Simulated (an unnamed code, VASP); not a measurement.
## PtS2: VASP beside the unnamed code

One calculation is typed for both programs; each brings its own data sets. How far apart do they land? The cell is taken from a series of runs on this material, whose earlier steps may have relaxed, scaled, displaced or heated it; both programs get it as it stands.

Calculated with the unnamed code; plane waves, with VASP 6.6.1 beside it; PBE with D3(BJ).

## Step 1: The structure

It takes space group P-3m1 (No. 164, trigonal). Conventional cell: a = 3.619 Å, b = 3.619 Å, c = 4.590 Å, α = 90.00°, β = 90.00°, γ = 120.00°. Nearest to S lie 3 Pt at 2.40 Å. Nearest to Pt lie 6 S at 2.40 Å. Farther neighbours and most contacts between anions are not listed.

## Step 2: unnamed code: zone-centre phonons, PBE with D3(BJ)

The unnamed code runs on its PAW soft_1 files.

Second derivatives magnify differences that forces hide, and they need a tight electronic threshold.

Contents of input.yaml:

```yaml
crystal:
  lattice:
    - [3.618916823, 0.0, 0.0]
    - [-1.8094584115, 3.1340739029, 0.0]
    - [0.0, 0.0, 4.5902062316]
  atoms:
    - { symbol: S, position: [0.3333333333, 0.6666666667, 0.2586018717] }
    - { symbol: S, position: [0.6666666667, 0.3333333333, 0.7413981283] }
    - { symbol: Pt, position: [0.0, 0.0, 0.0] }
kpoints:
  mp_grid: { grid: [12, 12, 8] }
hamiltonian:
  xc: pbe
  dispersion: d3bj
  pseudopotentials: { kind: paw, paw: { folder: soft_1 } }
scf:
  occupations: { method: gaussian, width: 0.01 }
output:
  eigenvalues: true
phonons:
  method: dfpt
```

The run is started by

```
dft run input.yaml --threads 4 --pin off --max-ram 10240MiB --backend cpu --events-out ev --progress --plain --runs-dir out
```

Numbers of over 12 decimals in the logs are rounded to 6 here.

What it wrote:

```text
Engine: dft, aarch64-unknown-linux-gnu
Pseudopotentials: kind: paw
Pseudopotential: S, paw, valence charge 6, recommended cutoff 420 eV (normal), soft_1/S.paw
Pseudopotential: Pt, paw, valence charge 18, recommended cutoff 420 eV (normal), soft_1/Pt.paw
Functional definition: PBE
  parameter kappa = 0.804
  parameter beta = 0.066725
  exchange = pbe_x(kappa = kappa, mu = beta*pi^2/3)
  correlation = pbe_c(beta = beta)
Crystal: 3 atoms, lattice volume = 52.062 Å³
Basis set: ecut = 420 eV, 999 PW (Γ), exchange–correlation on 50×50×64 points (8 copies of the dense FFT grid, shifted against one another)
Bands: 19, of which v1, the nominal top of the filled ones, is band 15 counted from 1 (14 counted from 0)
Symmetry: 12 space group operations
k-points: 320 of 1152 (irreducible under 2 space group operations, time reversal used)
Non-local potential: S, projectors of the file, l = 0: 2, l = 1: 2, l = 2: 1
Non-local potential: Pt, projectors of the file, l = 0: 3, l = 1: 2, l = 2: 2, l = 3: 1
PAW form: soft (Blöchl's): semilocal exchange-correlation on the pseudo side does not see the compensation charge
PAW one-centre angular grid: S, 110 points (default); XC on 64 Gauss nodes
PAW one-centre angular grid: Pt, 590 points (default); XC on 64 Gauss nodes
Initial density: superposition of atomic densities (chi_scale 0.1, normalization cell, long waves kept (reshape's long-wave potential 0.01 eV rms))
Initial wavefunctions: pseudopotential atomic-orbital guess
Functional: x = pbe(κ = 0.804, μ = 0.219515), c = pbe(β = 0.066725)
SCF iter   1: F=—  HF=-14331.660684 eV  |F-HF|=—  |Δ(HF+E_count)|=         —  Δρ=7.82e-2  dr2=2.84e0  ethr=3.10e-3  ⟨swp⟩=6.4  Hψ=33918  notcnv=0
preconditioner: auto → Resta (q_TF=auto, 2.489 Å⁻¹)  ε∞=7.4  [insulator: Δε(μ)=0.602 eV  Ē_g=9.536 eV  σ=0.010 eV  W_gap=1.00  n_scr=20 (ndim 8)  ℏωp=24.1 eV  f_vac=0.000  D(μ)=0.00/eV (n_scr^D=0)  ε∞_Penn≈7.4]
SCF iter   2: F=—  HF=-14331.241112 eV  |F-HF|=—  |Δ(HF+E_count)|=   4.20e-1  Δρ=3.69e-2  dr2=5.74e-1  ethr=3.10e-3  ⟨swp⟩=2.6  Hψ=11356  notcnv=0
SCF iter   3: F=—  HF=-14331.150414 eV  |F-HF|=—  |Δ(HF+E_count)|=   9.07e-2  Δρ=5.02e-3  dr2=7.64e-3  ethr=1.91e-3  ⟨swp⟩=2.6  Hψ=9588  notcnv=0
SCF iter   4: F=—  HF=-14331.151568 eV  |F-HF|=—  |Δ(HF+E_count)|=   1.15e-3  Δρ=7.00e-4  dr2=2.58e-4  ethr=2.55e-5  ⟨swp⟩=2.2  Hψ=12916  notcnv=0  defer=1
SCF iter   5: F=—  HF=-14331.151759 eV  |F-HF|=—  |Δ(HF+E_count)|=   1.91e-4  Δρ=1.95e-4  dr2=2.33e-5  ethr=8.61e-7  ⟨swp⟩=2.0  Hψ=10915  notcnv=0  defer=1
SCF iter   6: F=—  HF=-14331.151776 eV  |F-HF|=—  |Δ(HF+E_count)|=   1.68e-5  Δρ=4.28e-5  dr2=8.61e-7  ethr=7.78e-8  ⟨swp⟩=2.0  Hψ=9260  notcnv=0  defer=1
SCF iter   7: F=—  HF=-14331.151781 eV  |F-HF|=—  |Δ(HF+E_count)|=   4.98e-6  Δρ=6.70e-6  dr2=1.95e-8  ethr=2.87e-9  ⟨swp⟩=2.0  Hψ=9600  notcnv=0  defer=1
SCF iter   8: F=—  HF=-14331.151781 eV  |F-HF|=—  |Δ(HF+E_count)|=   4.04e-8  Δρ=1.38e-6  dr2=1.34e-9  ethr=6.50e-11  ⟨swp⟩=2.3  Hψ=10514  notcnv=0  defer=1
SCF iter   9: F=—  HF=-14331.151781 eV  |F-HF|=—  |Δ(HF+E_count)|=   1.60e-9  Δρ=4.04e-7  dr2=1.15e-10  ethr=4.47e-12  ⟨swp⟩=2.0  Hψ=9388  notcnv=0  defer=1
SCF iter  10: F=-14331.151781 eV  HF=-14331.151781 eV  |F-HF|=9.09e-12  |Δ(HF+E_count)|=  6.73e-11  Δρ=9.77e-8  dr2=5.67e-12  ethr=1.00e-12  ⟨swp⟩=7.0  Hψ=30538  notcnv=0
SCF 1 converged in 10 iterations: F = -14331.151781 eV  dr2 = 5.67e-12
  greatest PAW one-centre occupation: 1.000 electrons in one spin orbital (limit 2), on the Pt atom at site 2 (counted from 0), in its partial waves of l = 0
DFPT response loops at Γ: preconditioner auto → Kerker (q_TF=auto, 2.489 Å⁻¹) (partly filled bands, converged f_vac=0.002); β = 1.00, the filter's whole step (`scf.mixing.beta` (0.50) is not read by the response loops under this deck's `scf.mixing.preconditioner`; to damp them name `kerker` or `kerker_dos`, under which they read `scf.mixing.beta`, and type it under 1.00, their step now; both keys bind the ground state too); Broyden in place of MSR1
SCF converged after 10 iterations
Free energy (F): -14331.151781 eV
Harris-Foulkes:  -14331.151781 eV  (|F-HF|=9.09e-12)
Internal energy: -14331.151761 eV  (E = F + TS)
E sigma→0 (E₀):  -14331.151771 eV
Entropy (-TS):   -0.000019 eV (-0.006 meV/atom)
Fermi energy:    12.391443 eV
--- Per-component energies (eV) ---
  E_band       = -289.041144
  E_kinetic    = 806.027311
  E_local      = -2735.691472  (includes V_loc(G=0)·N_el)
  E_nonlocal   = 272.056764
  E_hartree    = 1070.771339
  E_xc         = -409.820573
  E_vxc        = -436.523388  (∫ρ·V_xc dr)
  E_paw        = -10700.417186  (= ΣΔE_a)
  E_vpaw       = -336.454150  (= ΣTr[D̂ρ^β])
  E_aug_tail   = 0.001137  (compensation charges beyond the density's cutoff)
  E_ewald      = -2632.729651
  E_disp       = -1.349432  (pairwise vdW)
  E_smearing   = -0.000019  (= −TS)
  E_closure    = 0.000000  (closes the sum)
  Σ components = -14331.151781   (vs F -14331.151781, Δ=0.00e0)
--- Band table (eV; the first three rows and the last of 320) ---
  k-point 0: bands = [... 11 lower, 9.9611, 10.7185, 10.7185, 12.4552, 13.4527, 13.4527, 15.8547, 17.2168]
  k-point 1: bands = [... 11 lower, 9.9265, 10.6244, 10.6244, 12.1431, 13.6141, 13.6141, 16.0439, 17.5283]
  k-point 2: bands = [... 11 lower, 9.7815, 10.4181, 10.4181, 11.4878, 14.0034, 14.0034, 16.5742, 18.1996]
  k-point 319: bands = [... 11 lower, 8.7832, 9.1334, 9.5527, 10.1557, 13.7759, 14.1196, 18.3377, 18.8023]
--- Phonons (Γ-DFPT): 4 representative perturbations + reference, on 320 of 1152 k-points (Σ response iterations 12) ---
  k mesh reduced under 2 symmetry operations, with k and −k counted as one. Each operation leaves every solved perturbation unchanged. A smaller set is not used because it would not reduce the number of displacements times k-points to solve
  ASR residual: 2.723e-5 → 0.000e0 eV/Å²; symmetrization residual: 8.480e-6 eV/Å²
  pairwise dispersion correction: d3bj (s6 = 1.0, s8 = 0.7875, a1 = 0.4289, a2_bohr = 4.4407), with the weights of each atom's references fixed at the reference crystal's, and the forces and stress that the weights' published response gives there kept as a pressure on the atom's counted neighbours (hamiltonian.dispersion)
  ASR residual per site (eV/Å²): 2.72e-5 2.72e-5 2.23e-5
  Γ frequencies (cm⁻¹): 0.00 0.00 0.00 285.63 285.63 296.25 296.25 317.87 328.24
  non-analytic LO–TO correction: not included (Born effective charges unavailable; polar crystals: no LO–TO splitting at Γ)
```

Run time: 38 s. Hardware: 4 threads of Arm Neoverse V1, shared host; peak memory 1.1 GiB.

[end of part 1 of 2]

[Lines on the potential files, build, host, timing and source positions are cut from VASP's logs without a mark.]

[Logs are printed without paths, hosts, clocks, repeated set-up lines and the standing remarks that a program may print on its own settings, such as how far it seeks lower states.]

[Hosts, paths, dates, database ids (printed as entryN), source tags and the programs' standing remarks are cut or masked in the printed files.]

[VASP runs that did not converge can be left out without a line of their own.]
